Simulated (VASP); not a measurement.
# InSi15C15 (a cell with a defect) in VASP: single point with PBE

Aim: the single point of InSi15C15 (a cell with a defect) with PBE.

Program: VASP 6.6.1. These are calculated values, not measurements. Logs are shortened: lines on timing, memory, paths and dates and some standing lists are left out, and cuts for length are marked.

### 1 The cell of the first run

The cell holds a defect, 31 atoms: a = 6.188 Å, b = 6.188 Å, c = 10.129 Å, α = 90.00°, β = 90.00°, γ = 120.00°.

### 2 Single point, PBE

Input file INCAR:

```
SYSTEM = InSi15C15
ALGO = Normal
EDIFF = 1E-6
ENCUT = 520
GGA = PE
GGA_COMPAT = .False.
ISIF = 2
ISMEAR = -1
LASPH = .True.
LCHARG = .False.
LREAL = Auto
LWAVE = .False.
NBANDS = 88
NELECT = 132.0
NELM = 120
PREC = Accurate
SIGMA = 0.01
```

Input file KPOINTS:

```
k-points
0
Gamma
  1 1 1
  0 0 0
```

Input file POSCAR:

```
InSi15C15
1.0
    6.1879230256      0.0000000581      0.0000000000
   -3.0939615631      5.3588985078      0.0000000000
    0.0000000000      0.0000000000     10.1287833594
Si In C
15 1 15
Direct
    0.3376966886      0.1688467633      0.9372738121
    0.0089768188      0.0068490506      0.7016333856
   -0.0026143263     -0.0028542107      0.1823909584
    0.3363982014      0.6670880163      0.9370349239
    0.1696020584      0.8264460956      0.4336500472
    0.0061135473      0.5065902608      0.6886979332
   -0.0026507089      0.4960200842      0.1858626239
    0.8359158155      0.1676008368      0.9383510218
    0.6711107879      0.3459324471      0.4360344090
    0.5036839814      0.0010082935      0.6885309873
    0.4991151676      0.0039993322      0.1855696380
    0.8376555303      0.6673313028      0.9374214462
    0.5994373384      0.7959426927      0.4256559201
    0.5109734035      0.5103326781      0.6875373711
    0.4948038272      0.4932036531      0.1837107595
    0.1306407159      0.2606082618      0.4498598876
    0.3458660787      0.1748242718      0.7487928985
    0.1594985667      0.3259050715      0.2376570895
    0.0005311262     -0.0014510664     -0.0027640840
    0.3393823241      0.6692220508      0.7497829599
    0.1637998710      0.8327487351      0.2482841749
   -0.0097185382      0.5120012229      0.5060927146
    0.0021106856      0.5013130326     -0.0010289585
    0.8367128371      0.1700922307      0.7489343038
    0.6653130196      0.3354213306      0.2497091829
    0.5059931752      0.0097527691      0.5016305589
    0.5013119694      0.0010168870     -0.0005762648
    0.8423005240      0.6721122091      0.7500439559
    0.6602197993      0.8298385278      0.2474887084
    0.5228618535      0.5124134887      0.5062641991
    0.5045310368      0.5026407271     -0.0019995807
```

Potentials or basis: VASP PAW PBE potentials, release 64 (Si, In_d, C).

The run is started by

```console
cat potpaw_PBE.64/Si/POTCAR potpaw_PBE.64/In_d/POTCAR potpaw_PBE.64/C/POTCAR > POTCAR
mpirun -np 1 vasp_gam > vasp.out
```

OUTCAR:

```text
SYSTEM = InSi15C15
   EDIFF = 1E-6
   ENCUT = 520
   GGA = PE
   ISIF = 2
   ISMEAR = -1
   LASPH = .True.
   LREAL = Auto
   NELECT = 132.0
   NELM = 120
   PREC = Accurate

 ion  position               nearest neighbor table
   1  0.338  0.169  0.937-  27 1.88  31 1.89  19 1.91  17 1.91   2 2.97  15 3.04  11 3.06   3 3.08
                             8 3.09   4 3.09  12 3.09  10 3.09  12 3.10   4 3.10   8 3.10  14 3.12
   2  0.009  0.007  0.702-  28 1.86  24 1.86  17 1.87  16 2.89   1 2.97   8 2.99  12 3.00  14 3.08
                            10 3.08   6 3.09   6 3.10  10 3.11  14 3.11
   3  0.997  0.997  0.182-  18 1.85  19 1.88  21 1.89  29 1.92   8 3.05  12 3.05  16 3.05  15 3.07
                             1 3.08  11 3.08   7 3.09   7 3.10  11 3.10  15 3.11   5 3.14
   4  0.336  0.667  0.937-  31 1.89  20 1.90  27 1.90  23 1.90  15 3.07   6 3.08  12 3.09   1 3.09
                            10 3.09  14 3.09   8 3.09   8 3.09  11 3.10   1 3.10  12 3.10   7 3.11
   5  0.170  0.826  0.434-  22 1.84  21 1.88  26 1.93  13 2.76  16 2.82   9 3.03   7 3.07  11 3.07
                             6 3.10   3 3.14  10 3.14  16 3.39
   6  0.006  0.507  0.689-  22 1.85  28 1.87  20 1.89  24 1.90  10 3.07  14 3.08  12 3.08   4 3.08
                             2 3.09   5 3.10   2 3.10  14 3.11   8 3.11  10 3.12   9 3.13  16 3.15
   7  0.997  0.496  0.186-  18 1.86  23 1.89  25 1.89  21 1.91   8 3.06  11 3.06   5 3.07  12 3.08
                             9 3.08  15 3.09   3 3.09   3 3.10  15 3.10   4 3.11  11 3.12  16 3.34
   8  0.836  0.168  0.938-  19 1.88  23 1.89  27 1.90  24 1.92   2 2.99   3 3.05   7 3.06   1 3.09
                            11 3.09  12 3.09   4 3.09  10 3.09   4 3.09  12 3.10   1 3.10   6 3.11
   9  0.671  0.346  0.436-  30 1.83  22 1.85  25 1.89  26 1.92   5 3.03  13 3.03   7 3.08  14 3.08
                            15 3.09  16 3.12   6 3.13  11 3.13  16 3.14
  10  0.504  0.001  0.689-  17 1.88  20 1.88  24 1.89  26 1.89  14 3.06   6 3.07   2 3.08   4 3.09
                             1 3.09   8 3.09   2 3.11   6 3.12  14 3.13  13 3.13   5 3.14
  11  0.499  0.004  0.186-  27 1.89  25 1.89  29 1.90  21 1.91  13 2.96  15 3.04   1 3.06   7 3.06
                             5 3.07   3 3.08   8 3.09   4 3.10   3 3.10   7 3.12   9 3.13  15 3.15
  12  0.838  0.667  0.937-  19 1.88  23 1.88  31 1.89  28 1.90   2 3.00   3 3.05   6 3.08  14 3.08
                             7 3.08   4 3.09   8 3.09   1 3.09  15 3.10   1 3.10   4 3.10   8 3.10
  13  0.599  0.796  0.426-  30 1.77  29 1.83  26 1.86   5 2.76  15 2.95  11 2.96   9 3.03  14 3.08
                            16 3.11  10 3.13  16 3.14
  14  0.511  0.510  0.688-  30 1.84  20 1.88  28 1.89  17 1.90  10 3.06   6 3.08  12 3.08   2 3.08
                            13 3.08   9 3.08   4 3.09   6 3.11   2 3.11   1 3.12  10 3.13  16 3.18
  15  0.495  0.493  0.184-  18 1.88  31 1.88  25 1.88  29 1.92  13 2.95  11 3.04   1 3.04   4 3.07
                             3 3.07   7 3.09   9 3.09  12 3.10   7 3.10   3 3.11  11 3.15  16 3.34
  16  0.131  0.261  0.450-  18 2.18  22 2.20  30 2.21   5 2.82   2 2.89   3 3.05  13 3.11   9 3.12
                            13 3.14   9 3.14   6 3.15  14 3.18   7 3.34  15 3.34   5 3.39
  17  0.346  0.175  0.749-   2 1.87  10 1.88  14 1.90   1 1.91
  18  0.159  0.326  0.238-   3 1.85   7 1.86  15 1.88  16 2.18
  19  0.001  0.999  0.997-   3 1.88  12 1.88   8 1.88   1 1.91
  20  0.339  0.669  0.750-  14 1.88  10 1.88   6 1.89   4 1.90
  21  0.164  0.833  0.248-   5 1.88   3 1.89  11 1.91   7 1.91
  22  0.990  0.512  0.506-   5 1.84   9 1.85   6 1.85  16 2.20
  23  0.002  0.501  0.999-  12 1.88   8 1.89   7 1.89   4 1.90
  24  0.837  0.170  0.749-   2 1.86  10 1.89   6 1.90   8 1.92
  25  0.665  0.335  0.250-  15 1.88   9 1.89  11 1.89   7 1.89
  26  0.506  0.010  0.502-  13 1.86  10 1.89   9 1.92   5 1.93
  27  0.501  0.001  0.999-   1 1.88  11 1.89   8 1.90   4 1.90
  28  0.842  0.672  0.750-   2 1.86   6 1.87  14 1.89  12 1.90
  29  0.660  0.830  0.247-  13 1.83  11 1.90  15 1.92   3 1.92
  30  0.523  0.512  0.506-  13 1.77   9 1.83  14 1.84  16 2.21
  31  0.505  0.503  0.998-  15 1.88   4 1.89  12 1.89   1 1.89

  LATTYP: Found a hexagonal cell.
 ALAT       =     6.1879230256
 C/A-ratio  =     1.6368631797

  Lattice vectors:

 A1 = (   6.1879230256,   0.0000000581,   0.0000000000)
 A2 = (  -3.0939615631,   5.3588985078,   0.0000000000)
 A3 = (   0.0000000000,   0.0000000000,  10.1287833594)

Analysis of symmetry for initial positions (statically):
=====================================================================
 Subroutine PRICEL returns:
 Original cell was already a primitive cell.

 Routine SETGRP: Setting up the symmetry group for a
 hexagonal supercell.

 Subroutine GETGRP returns: Found  1 space group operations
 (whereof  1 operations were pure point group operations)
 out of a pool of 24 trial point group operations.

The static configuration has the point symmetry C_1 .

[... 100 lines left out ...]

 KPOINTS: k-points

Automatic generation of k-mesh.
 Grid dimensions read from file:
 generate k-points for:    1    1    1

 Generating k-lattice:

  Cartesian coordinates                     Fractional coordinates (reciprocal lattice)
     0.161605112  0.093302757  0.000000000     1.000000000  0.000000000  0.000000000
    -0.000000002  0.186605511  0.000000000     0.000000000  1.000000000  0.000000000
     0.000000000  0.000000000  0.098728541     0.000000000  0.000000000  1.000000000

  Length of vectors
     0.186605511  0.186605511  0.098728541

  Shift w.r.t. Gamma in fractional coordinates (k-lattice)
     0.000000000  0.000000000  0.000000000

 Subroutine IBZKPT returns following result:
 ===========================================

 Found      1 irreducible k-points:

 Following reciprocal coordinates:
            Coordinates               Weight
  0.000000  0.000000  0.000000      1.000000
   k-points           NKPTS =      1   k-points in BZ     NKDIM =      1   number of bands    NBANDS=     88
   number of dos      NEDOS =    301   number of ions     NIONS =     31
   total plane-waves  NPLWV = 184320
   dimension x,y,z NGX =    48 NGY =   48 NGZ =   80
   dimension x,y,z NGXF=    96 NGYF=   96 NGZF=  160
   ions per type =              15   1  15
   NGX,Y,Z   is equivalent  to a cutoff of  12.90, 12.90, 13.13 a.u.
   NGXF,Y,Z  is equivalent  to a cutoff of  25.79, 25.79, 26.26 a.u.
 SYSTEM =  InSi15C15
   PREC   = accura    normal or accurate (medium, high low for compatibility)
   ISTART =      0    job   : 0-new  1-cont  2-samecut
   ICHARG =      2    charge: 1-file 2-atom 10-const
   ISPIN  =      1    spin polarized calculation?
   LNONCOLLINEAR =      F non collinear calculations
   LSORBIT =      F    spin-orbit coupling
   LASPH  =      T    aspherical Exc in radial PAW
   ENCUT  =  520.0 eV  38.22 Ry    6.18 a.u.  11.51 11.51 18.83*2*pi/ulx,y,z
   NELM   =    120;   NELMIN=  2; NELMDL= -5     # of ELM steps
   EDIFF  = 0.1E-05   stopping-criterion for ELM
   LREAL  =      T    real-space projection
   EDIFFG = 0.1E-04   stopping-criterion for IOM
   NSW    =      0    number of steps for IOM
   IBRION =     -1    ionic relax: 0-MD 1-quasi-New 2-CG
   NFREE  =      0    steps in history (QN), initial steepest desc. (CG)
   ISIF   =      2    stress and relaxation
   ISYM   =      2    0-nonsym 1-usesym 2-fastsym
   POTIM  = 0.5000    time-step for ionic-motion
   TEBEG  =    0.0;   TEEND  =   0.0 temperature during run
   PSTRESS=    0.0 pullay stress
   NELECT =     132.0000    total number of electrons
   NUPDOWN=      -1.0000    fix difference up-down
   EMIN   =  10.00;   EMAX   =-10.00  energy-range for DOS
   EFERMI =   0.00;   METHOD = LEGACY
   ISMEAR =    -1;   SIGMA  =   0.01  broadening in eV -4-tet -1-fermi 0-gaus
   EFERMI_NEDOS =   21; number of points for ismear=-14 and -15
   IALGO  =     38    algorithm
   IMIX   =      4    mixing-type and parameters
     AMIX     =   0.40;   BMIX     =  1.00
     AMIX_MAG =   1.60;   BMIX_MAG =  1.00
  volume/ion in A,a.u.               =      10.83        73.12
  Fermi-wavevector in a.u.,A,eV,Ry     =   1.199150  2.266065 19.564648  1.437961
  Thomas-Fermi vector in A             =   2.335020
   LORBIT       =      0    0 simple, 1 ext, 2 COOP (PROOUT), +10 PAW based schemes
   GGA     = PE    functional components
   LHFCALC =     F    Hartree Fock is set to
   AEXX    =    0.0000 exact exchange contribution
   IVDW    =     0    specifies the selected vdW correction
   LEPSILON=     F    determine dielectric tensor
   LRPA    =     F    only Hartree local field effects (RPA)
 non-spin polarized calculation
  energy-cutoff  :      520.00
  volume of cell :      335.88
 maximum number of plane-waves:      4519
 NGX is ok and might be reduce to    48
   NGX = 23   NGY = 23   NGZ = 37

 number of electron     132.0000000 magnetization

 Free energy of the ion-electron system (eV)
  ---------------------------------------------------
  ext. energy  EPLUGINS =         0.00000000
  ---------------------------------------------------
  free energy    TOTEN  =      -217.87346598 eV

  energy without entropy =     -217.87346598  energy(sigma->0) =     -217.87346598

 E-fermi :   8.4836     XC(G=0): -11.1936

 val. band max:        8.2012496880   @ k =   0.0000   0.0000   0.0000
 cond. band min:      10.2020714188   @ k =   0.0000   0.0000   0.0000
 fundamental gap:      2.0008217308
 Fermi energy:         8.4836417133

 k-point     1 :       0.0000    0.0000    0.0000
  band No.  band energies     occupation
      1      -7.0802      2.00000
      2      -6.0915      2.00000
      3      -5.9542      2.00000
      4      -5.9326      2.00000
      5      -5.6078      2.00000
      6      -5.5556      2.00000
[... 70 lines left out ...]
     77      12.4257      0.00000
     78      12.8914      0.00000
 [bands above 78 left out]

------------------------ aborting loop because EDIFF is reached ----------------------------------------

  FORCE on cell =-STRESS in cart. coord.  units (eV):
  Direction    XX          YY          ZZ          XY          YZ          ZX
  --------------------------------------------------------------------------------------
  -------------------------------------------------------------------------------------
  Total       13.2932719      1.0658859     -9.6251427     -0.6369966      4.9960884      1.2814922
  in kB       63.4110218      5.0844455    -45.9134619     -3.0385752     23.8321364      6.1129216
  external PRESSURE =       7.5273351 kB  Pullay stress =       0.0000000 kB

 VOLUME and BASIS-vectors are now :
 -----------------------------------------------------------------------------
  energy-cutoff  :      520.00
  volume of cell :      335.88
      direct lattice vectors                 reciprocal lattice vectors
     6.187923026  0.000000058  0.000000000     0.161605112  0.093302757  0.000000000
    -3.093961563  5.358898508  0.000000000    -0.000000002  0.186605511  0.000000000
     0.000000000  0.000000000 10.128783359     0.000000000  0.000000000  0.098728541

 POSITION                                       TOTAL-FORCE (eV/Angst)
 -----------------------------------------------------------------------------------
      1.56724      0.90483      9.49344        -0.107537      0.005599      0.530123
      0.03436      0.03670      7.10669        -0.019538     -0.016727      1.158444
      3.08662      5.34360      1.84740        -0.124166      0.247713      0.492867
      0.01766      3.57486      9.49102        -0.076482      0.048270      0.504822
     -1.50751      4.42884      4.39235         0.698452     -0.558817     -0.019570
     -1.52954      2.71477      6.97567         0.006255     -0.126858      0.380902
[... 23 lines left out ...]
      1.65004      2.74597      5.12784         0.059665      0.351842      0.006517
      1.56685      2.69360     10.10853         0.036859     -0.221917     -0.616784
 -----------------------------------------------------------------------------------
    total drift:                               -0.030976      0.007447      0.016459

  FREE ENERGIE OF THE ION-ELECTRON SYSTEM (eV)
  ---------------------------------------------------
  free  energy   TOTEN  =      -217.8734659761 eV

  energy  without entropy=     -217.8734659761  energy(sigma->0) =     -217.87346598
```

It took 90 s on 1 thread of Intel Xeon 8481C, shared host; peak memory 0.41 GiB.

Results:

```yaml
Free_energy: -217.8735 eV
Largest_force: 1.785 eV/Å
```

Forces in eV/Å, atoms in the order of the input:
```
Si  -0.108  0.006  0.530
Si  -0.020 -0.017  1.158
Si  -0.124  0.248  0.493
Si  -0.076  0.048  0.505
Si   0.698 -0.559 -0.020
Si   0.006 -0.127  0.381
Si   0.197 -0.056  0.502
Si  -0.096 -0.034  0.420
Si   0.518 -0.366  0.061
Si   0.176  0.047  0.565
Si  -0.003 -0.212  0.506
Si  -0.167  0.202  0.490
Si   0.861  1.008  0.148
Si   0.042 -0.138  0.906
Si  -0.445  0.017  0.512
In  -0.409  0.114 -0.168
C   -0.489 -0.234 -0.333
C    0.292 -0.230 -1.746
C    0.104 -0.061 -0.303
C   -0.190  0.048 -0.545
C    0.099 -0.038 -0.364
C   -0.559  0.676  0.136
C    0.071 -0.069 -0.610
C    0.242 -0.071 -0.328
C    0.149  0.058 -0.309
C   -0.509 -0.964 -0.664
C    0.052  0.095 -0.354
C   -0.124  0.761 -0.448
C   -0.286 -0.279 -0.512
C    0.060  0.352  0.007
C    0.037 -0.222 -0.617
```

Caveat: the k points lie up to 1.17 Å⁻¹ apart, too coarse for converged energies, forces and pressures; the cell carries a net charge on a neutralising background, which shifts energy and pressure; the cell is charged against a uniform background, so pressure and absolute levels hang on convention; spin-orbit coupling is left out, which moves the levels of the heavy elements.
